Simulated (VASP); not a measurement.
# LaHg2 (P6/mmm) in VASP: a series of runs

The runs below take LaHg2 through single point, with r2SCAN.

All numbers are computed with VASP 6.6.1; they aren't measurements. Logs are shortened: lines on timing, memory, paths and dates and some standing lists are left out, and cuts for length are marked.

## 1. The cell of the first run

Symmetry: P6/mmm, No. 191, hexagonal system. Conventional cell: a = 5.033 Å, b = 5.033 Å, c = 3.617 Å, α = 90.00°, β = 90.00°, γ = 120.00°. Within 4.5 Å of La (site symmetry 6/mmm) lie 12 Hg at 3.42 Å and 2 La at 3.62 Å. Hg (site symmetry -6m2) has 5 Hg at 2.91 to 3.62 Å and 6 La at 3.42 Å within 3.8 Å.

## 2. Single point, r2SCAN

POSCAR

```
LaHg2
1.0
    5.0333233678     -0.0000000029      0.0000000000
   -2.5166616814      4.3589859034      0.0000000000
    0.0000000000      0.0000000000      3.6172212200
La Hg
1 2
Direct
    0.0000000000      0.0000000000      0.0000000000
    0.3333333333      0.6666666667      0.5000000000
    0.6666666667      0.3333333333      0.5000000000
```

INCAR.step1

```
SYSTEM = LaHg2
  ALGO = Normal
  EDIFF = 1E-4
  ENCUT = 520
  GGA = PE
  ISMEAR = -1
  LASPH = .TRUE.
  LCHARG = .FALSE.
  LREAL = .FALSE.
  LWAVE = .TRUE.
  NBANDS = 24
  NELM = 80
  PREC = Accurate
  SIGMA = 0.1
```

INCAR.step2

```
SYSTEM = LaHg2
  ALGO = Normal
  EDIFF = 1E-6
  ENCUT = 520
  ISIF = 2
  ISMEAR = -1
  ISTART = 1
  LASPH = .TRUE.
  LCHARG = .TRUE.
  LELF = .TRUE.
  LMIXTAU = .TRUE.
  LREAL = .FALSE.
  LVHAR = .TRUE.
  LWAVE = .FALSE.
  METAGGA = R2SCAN
  NBANDS = 24
  NELM = 80
  PREC = Accurate
  SIGMA = 0.1
```

KPOINTS

```
k-points
0
G
  8 8 9
  0 0 0
```

Potentials or basis: VASP PAW PBE potentials, release 64 (La, Hg).

Launch:

```
cat potpaw_PBE.64/La/POTCAR potpaw_PBE.64/Hg/POTCAR > POTCAR
cp INCAR.step1 INCAR
mpirun -np 1 vasp_std > vasp.out
cp INCAR.step2 INCAR
mpirun -np 1 vasp_std > vasp.out
```

OUTCAR:

```text
SYSTEM = LaHg2
   EDIFF = 1E-6
   ENCUT = 520
   ISIF = 2
   ISMEAR = -1
   ISTART = 1
   LASPH = .TRUE.
   LREAL = .FALSE.
   METAGGA = R2SCAN
   NELM = 80
   PREC = Accurate

 ion  position               nearest neighbor table
   1  0.000  0.000  0.000-   2 3.42   3 3.42   2 3.42   3 3.42   2 3.42   2 3.42   3 3.42   3 3.42
                             3 3.42   3 3.42   2 3.42   2 3.42
   2  0.333  0.667  0.500-   3 2.91   3 2.91   3 2.91   1 3.42   1 3.42   1 3.42   1 3.42   1 3.42
                             1 3.42
   3  0.667  0.333  0.500-   2 2.91   2 2.91   2 2.91   1 3.42   1 3.42   1 3.42   1 3.42   1 3.42
                             1 3.42

  LATTYP: Found a hexagonal cell.
 ALAT       =     5.0333233678
 C/A-ratio  =     0.7186546454

  Lattice vectors:

 A1 = (   5.0333233678,  -0.0000000029,   0.0000000000)
 A2 = (  -2.5166616814,   4.3589859034,   0.0000000000)
 A3 = (   0.0000000000,   0.0000000000,   3.6172212200)

Analysis of symmetry for initial positions (statically):
=====================================================================
 Subroutine PRICEL returns:
 Original cell was already a primitive cell.

 Routine SETGRP: Setting up the symmetry group for a
 hexagonal supercell.

 Subroutine GETGRP returns: Found 24 space group operations
 (whereof 24 operations were pure point group operations)
 out of a pool of 24 trial point group operations.

The static configuration has the point symmetry D_6h.

Analysis of symmetry for dynamics (positions and initial velocities):
=====================================================================
 Subroutine PRICEL returns:
 Original cell was already a primitive cell.

 Routine SETGRP: Setting up the symmetry group for a
 hexagonal supercell.

 Subroutine GETGRP returns: Found 24 space group operations
 (whereof 24 operations were pure point group operations)
 out of a pool of 24 trial point group operations.

The dynamic configuration has the point symmetry D_6h.

 Subroutine INISYM returns: Found 24 space group operations
 (whereof 24 operations are pure point group operations),
 and found     1 'primitive' translations

----------------------------------------------------------------------------------------

                                     Primitive cell

  volume of cell :      79.3625

  direct lattice vectors                    reciprocal lattice vectors
[... 80 lines left out ...]
   PREC   = accura    normal or accurate (medium, high low for compatibility)
   ISTART =      1    job   : 0-new  1-cont  2-samecut
   ICHARG =      0    charge: 1-file 2-atom 10-const
   ISPIN  =      1    spin polarized calculation?
   LNONCOLLINEAR =      F non collinear calculations
   LSORBIT =      F    spin-orbit coupling
   LASPH  =      T    aspherical Exc in radial PAW
   ENCUT  =  520.0 eV  38.22 Ry    6.18 a.u.   9.36  9.36  6.73*2*pi/ulx,y,z
   NELM   =     80;   NELMIN=  2; NELMDL=  0     # of ELM steps
   EDIFF  = 0.1E-05   stopping-criterion for ELM
   LREAL  =      F    real-space projection
   EDIFFG = 0.1E-04   stopping-criterion for IOM
   NSW    =      0    number of steps for IOM
   IBRION =     -1    ionic relax: 0-MD 1-quasi-New 2-CG
   NFREE  =      0    steps in history (QN), initial steepest desc. (CG)
   ISIF   =      2    stress and relaxation
   ISYM   =      2    0-nonsym 1-usesym 2-fastsym
   POTIM  = 0.5000    time-step for ionic-motion
   TEBEG  =    0.0;   TEEND  =   0.0 temperature during run
   PSTRESS=    0.0 pullay stress
   NELECT =      35.0000    total number of electrons
   NUPDOWN=      -1.0000    fix difference up-down
   EMIN   =  10.00;   EMAX   =-10.00  energy-range for DOS
   EFERMI =   0.00;   METHOD = LEGACY
   ISMEAR =    -1;   SIGMA  =   0.10  broadening in eV -4-tet -1-fermi 0-gaus
   EFERMI_NEDOS =   21; number of points for ismear=-14 and -15
   IALGO  =     38    algorithm
   IMIX   =      4    mixing-type and parameters
     AMIX     =   0.40;   BMIX     =  1.00
     AMIX_MAG =   1.60;   BMIX_MAG =  1.00
  volume/ion in A,a.u.               =      26.45       178.52
  Fermi-wavevector in a.u.,A,eV,Ry     =   1.246118  2.354821 21.127253  1.552809
  Thomas-Fermi vector in A             =   2.380309
   LORBIT       =      0    0 simple, 1 ext, 2 COOP (PROOUT), +10 PAW based schemes
   METAGGA = R2SCAN    functional components
   LHFCALC =     F    Hartree Fock is set to
   AEXX    =    0.0000 exact exchange contribution
   IVDW    =     0    specifies the selected vdW correction
   LEPSILON=     F    determine dielectric tensor
   LRPA    =     F    only Hartree local field effects (RPA)
 non-spin polarized calculation
  energy-cutoff  :      520.00
  volume of cell :       79.36
 maximum number of plane-waves:      2173
 NGX is ok and might be reduce to    40
   NGX = 19   NGY = 19   NGZ = 13

 number of electron      34.9999995 magnetization

 Free energy of the ion-electron system (eV)
  ---------------------------------------------------
  ext. energy  EPLUGINS =         0.00000000
  ---------------------------------------------------
  free energy    TOTEN  =      -130.23360569 eV

  energy without entropy =     -130.16166722  energy(sigma->0) =     -130.19763645

 E-fermi :   5.8533     XC(G=0): -11.2759

 val. band max:        5.7996345426   @ k =   0.1250   0.1250   0.3333
 cond. band min:       5.8583470109   @ k =   0.3750   0.2500   0.4444
 fundamental gap:      0.0587124683
 Fermi energy:         5.8532705225

 k-point     1 :       0.0000    0.0000    0.0000
  band No.  band energies     occupation
      1     -28.6406      2.00000
      2     -11.9254      2.00000
      3     -11.9254      2.00000
      4     -11.4562      2.00000
      5      -3.0373      2.00000
      6      -2.2711      2.00000
[... 637 lines left out ...]
     23       7.7689      0.00000
     24       7.7730      0.00000

 [... further k-points ...]
[... 5 lines left out ...]
  --------------------------------------------------------------------------------------
  -------------------------------------------------------------------------------------
  Total        0.1076445      0.1076445      0.1649378     -0.0000000     -0.0000000      0.0000000
  in kB        2.1731362      2.1731362      3.3297799     -0.0000000     -0.0000000      0.0000000
  external PRESSURE =       2.5586841 kB  Pullay stress =       0.0000000 kB

 VOLUME and BASIS-vectors are now :
 -----------------------------------------------------------------------------
  energy-cutoff  :      520.00
  volume of cell :       79.36
      direct lattice vectors                 reciprocal lattice vectors
     5.033323368 -0.000000003  0.000000000     0.198675890  0.114705578  0.000000000
    -2.516661681  4.358985903  0.000000000     0.000000000  0.229411157  0.000000000
     0.000000000  0.000000000  3.617221220     0.000000000  0.000000000  0.276455306

 POSITION                                       TOTAL-FORCE (eV/Angst)
 -----------------------------------------------------------------------------------
      0.00000      0.00000      0.00000         0.000000     -0.000000     -0.000000
      0.00000      2.90599      1.80861         0.000000      0.000000      0.000000
      2.51666      1.45300      1.80861        -0.000000     -0.000000     -0.000000
 -----------------------------------------------------------------------------------
    total drift:                               -0.000000     -0.000000      0.000000

  FREE ENERGIE OF THE ION-ELECTRON SYSTEM (eV)
  ---------------------------------------------------
  free  energy   TOTEN  =      -130.2336056904 eV

  energy  without entropy=     -130.1616672181  energy(sigma->0) =     -130.19763645
```

OSZICAR.step1:

```text
N       E                     dE             d eps       ncg     rms          rms(c)
DAV:   1     0.317278497297E+03    0.31728E+03   -0.14480E+04  2448   0.205E+03
DAV:   2     0.392263488459E+02   -0.27805E+03   -0.24531E+03  2832   0.335E+02
DAV:   3    -0.436421205162E+01   -0.43591E+02   -0.41993E+02  3248   0.140E+02
DAV:   4    -0.765689133555E+01   -0.32927E+01   -0.30632E+01  4072   0.331E+01
DAV:   5    -0.776924979490E+01   -0.11236E+00   -0.11195E+00  3128   0.606E+00    0.605E+00
DAV:   6    -0.678685391644E+01    0.98240E+00   -0.85051E+00  4112   0.216E+01    0.519E+00
DAV:   7    -0.676894129446E+01    0.17913E-01   -0.46072E-01  3648   0.709E+00    0.296E+00
DAV:   8    -0.676542859115E+01    0.35127E-02   -0.23117E-01  3696   0.318E+00    0.394E-01
DAV:   9    -0.676213020398E+01    0.32984E-02   -0.15180E-02  3744   0.955E-01    0.248E-01
DAV:  10    -0.676175318016E+01    0.37702E-03   -0.12362E-02  4144   0.689E-01    0.871E-02
DAV:  11    -0.676166663718E+01    0.86543E-04   -0.87212E-04  3344   0.209E-01
   1 F= -.67616666E+01 E0= -.67230737E+01  d E =-.771859E-01
```

Run time: 14 min. Hardware: 1 thread of Oxide Virtual Turin-like, shared host; peak memory 0.26 GiB.

Results:

| Quantity | Value |
| --- | --- |
| Free energy | -130.2336 eV |
| Pressure | 0.3 GPa |
| Band gap on the k mesh | zero (an odd number of electrons rules out a gap without spin polarisation) |

Caveat: the PAW data sets were made with another functional, which shifts forces and pressure a little; spin-orbit coupling is left out, which moves the levels of the heavy elements.

## 3. Single point, r2SCAN

This run uses another cell than the first one, of 26.98 Å³/atom.

POSCAR

```
LaHg2
1.0
    5.0666576085     -0.0000000029      0.0000000000
   -2.5333288018      4.3878542027      0.0000000000
    0.0000000000      0.0000000000      3.6411770300
La Hg
1 2
Direct
    0.0000000000      0.0000000000      0.0000000000
    0.3333333333      0.6666666667      0.5000000000
    0.6666666667      0.3333333333      0.5000000000
```

INCAR.step1

```
SYSTEM = LaHg2
PREC = Accurate
ENCUT = 520
ISMEAR = -1
SIGMA = 0.1
LREAL = .False.
LASPH = .True.
NELM = 80
NBANDS = 24
GGA = PE
ALGO = Normal
EDIFF = 1E-4
LWAVE = .True.
LCHARG = .False.
```

INCAR.step2

```
SYSTEM = LaHg2
PREC = Accurate
ENCUT = 520
EDIFF = 1E-6
ISMEAR = -1
SIGMA = 0.1
LREAL = .False.
LASPH = .True.
NELM = 80
ALGO = Normal
ISIF = 2
LWAVE = .False.
LCHARG = .False.
METAGGA = R2SCAN
LMIXTAU = .True.
NBANDS = 24
ISTART = 1
```

KPOINTS

```
Automatic mesh
0
Gamma
  8 8 9
  0 0 0
```

Potentials or basis: VASP PAW PBE potentials, release 64 (La, Hg).

Launch:

```
cat potpaw_PBE.64/La/POTCAR potpaw_PBE.64/Hg/POTCAR > POTCAR
cp INCAR.step1 INCAR
mpirun -np 1 vasp_std > vasp.out
cp INCAR.step2 INCAR
mpirun -np 1 vasp_std > vasp.out
```

It took 13 min on 1 thread of Oxide Virtual Turin-like, shared host; peak memory 0.26 GiB.

It converged, with:

- Free energy: -130.2305 eV
- Pressure: -1.0 GPa
- Band gap on the k mesh: zero (an odd number of electrons rules out a gap without spin polarisation)

Stress tensor (GPa, compression positive):
```
-1.17  0.00  0.00
 0.00 -1.17  0.00
 0.00  0.00 -0.55
```

Levels at points of the mesh, in eV from the Fermi level:
| k point | band 15 | band 16 | band 17 | band 18 | band 19 | band 20 |
| --- | --- | --- | --- | --- | --- | --- |
| (0.00, 0.00, 0.00) | -7.18 | -1.07 | -1.07 | -0.70 | -0.20 | 1.61 |
| (0.50, 0.00, 0.00) | -5.52 | -5.51 | -0.47 | -0.22 | 1.63 | 1.68 |

Caveat: the PAW data sets were made with another functional, which shifts forces and pressure a little; spin-orbit coupling is left out, which moves the levels of the heavy elements.

## 4. Single point, r2SCAN

This run uses another cell than the first one, of 27.51 Å³/atom.

POSCAR

```
LaHg2
1.0
    5.0995589026      0.0000000000      0.0000000000
   -2.5497794513      4.4163475577      0.0000000000
    0.0000000000      0.0000000000      3.6648217000
La Hg
1 2
Direct
    0.0000000000      0.0000000000      0.0000000000
    0.3333333333      0.6666666667      0.5000000000
    0.6666666667      0.3333333333      0.5000000000
```

INCAR.step1

```
SYSTEM = LaHg2
  PREC = Accurate
  ENCUT = 520
  ISMEAR = -1
  SIGMA = 0.1
  LREAL = .False.
  LASPH = .True.
  NELM = 80
  NBANDS = 24
  GGA = PE
  ALGO = Normal
  EDIFF = 1E-4
  LWAVE = .True.
  LCHARG = .False.
```

INCAR.step2

```
SYSTEM = LaHg2
  PREC = Accurate
  ENCUT = 520
  EDIFF = 1E-7
  ISMEAR = -1
  SIGMA = 0.1
  LREAL = .False.
  LASPH = .True.
  NELM = 80
  ALGO = Normal
  ISIF = 2
  LWAVE = .False.
  LCHARG = .False.
  METAGGA = R2SCAN
  LMIXTAU = .True.
  NBANDS = 24
  ISTART = 1
```

KPOINTS is that of step 3.

Launch:

```
cat potpaw_PBE.64/La/POTCAR potpaw_PBE.64/Hg/POTCAR > POTCAR
cp INCAR.step1 INCAR
mpirun -np 1 vasp_std > vasp.out
cp INCAR.step2 INCAR
mpirun -np 1 vasp_std > vasp.out
```

Wall time 15 min (1 thread of Oxide Virtual Turin-like, shared host); peak memory 0.26 GiB.

The run converged. Its results:

```yaml
Free_energy: -130.2159 eV
Pressure: -2.0 GPa
Band_gap_on_the_k_mesh: zero (an odd number of electrons rules out a gap without spin polarisation)
```

Stress tensor (GPa, compression positive):
```
-2.39  0.00  0.00
 0.00 -2.39  0.00
 0.00  0.00 -1.36
```

Levels at points of the mesh, in eV from the Fermi level:
```csv
k point,band 15,band 16,band 17,band 18,band 19,band 20
"(0.00, 0.00, 0.00)",-7.15,-1.03,-1.03,-0.75,-0.20,1.55
"(0.50, 0.00, 0.00)",-5.51,-5.45,-0.49,-0.22,1.58,1.63
```

Caveat: the PAW data sets were made with another functional, which shifts forces and pressure a little; spin-orbit coupling is left out, which moves the levels of the heavy elements.

## 5. The runs side by side

| cell | gap on the mesh (eV) | pressure (GPa) |
| --- | --- | --- |
| a = 5.033, b = 5.033, c = 3.617 Å, angles 90.0, 90.0, 120.0°, 3 atoms | none | 0.3 |
| a = 5.067, b = 5.067, c = 3.641 Å, angles 90.0, 90.0, 120.0°, 3 atoms | none | -1.0 |
| a = 5.100, b = 5.100, c = 3.665 Å, angles 90.0, 90.0, 120.0°, 3 atoms | none | -2.0 |

Alike in all rows: task single point; level r2SCAN; potentials or basis VASP PAW PBE potentials, release 64 (La, Hg); no spin polarisation; k mesh 8 × 8 × 9; cutoff (eV) 520; smearing fermi-dirac 0.1 eV.

Caveats: the PAW data sets were made with another functional, which shifts forces and pressure a little; spin-orbit coupling is left out, which moves the levels of the heavy elements.

Total energies depend on the potentials used, so only differences within one code and one set of settings carry meaning.

The gap in the log of VASP goes by the Fermi energy; the results here count the filled bands.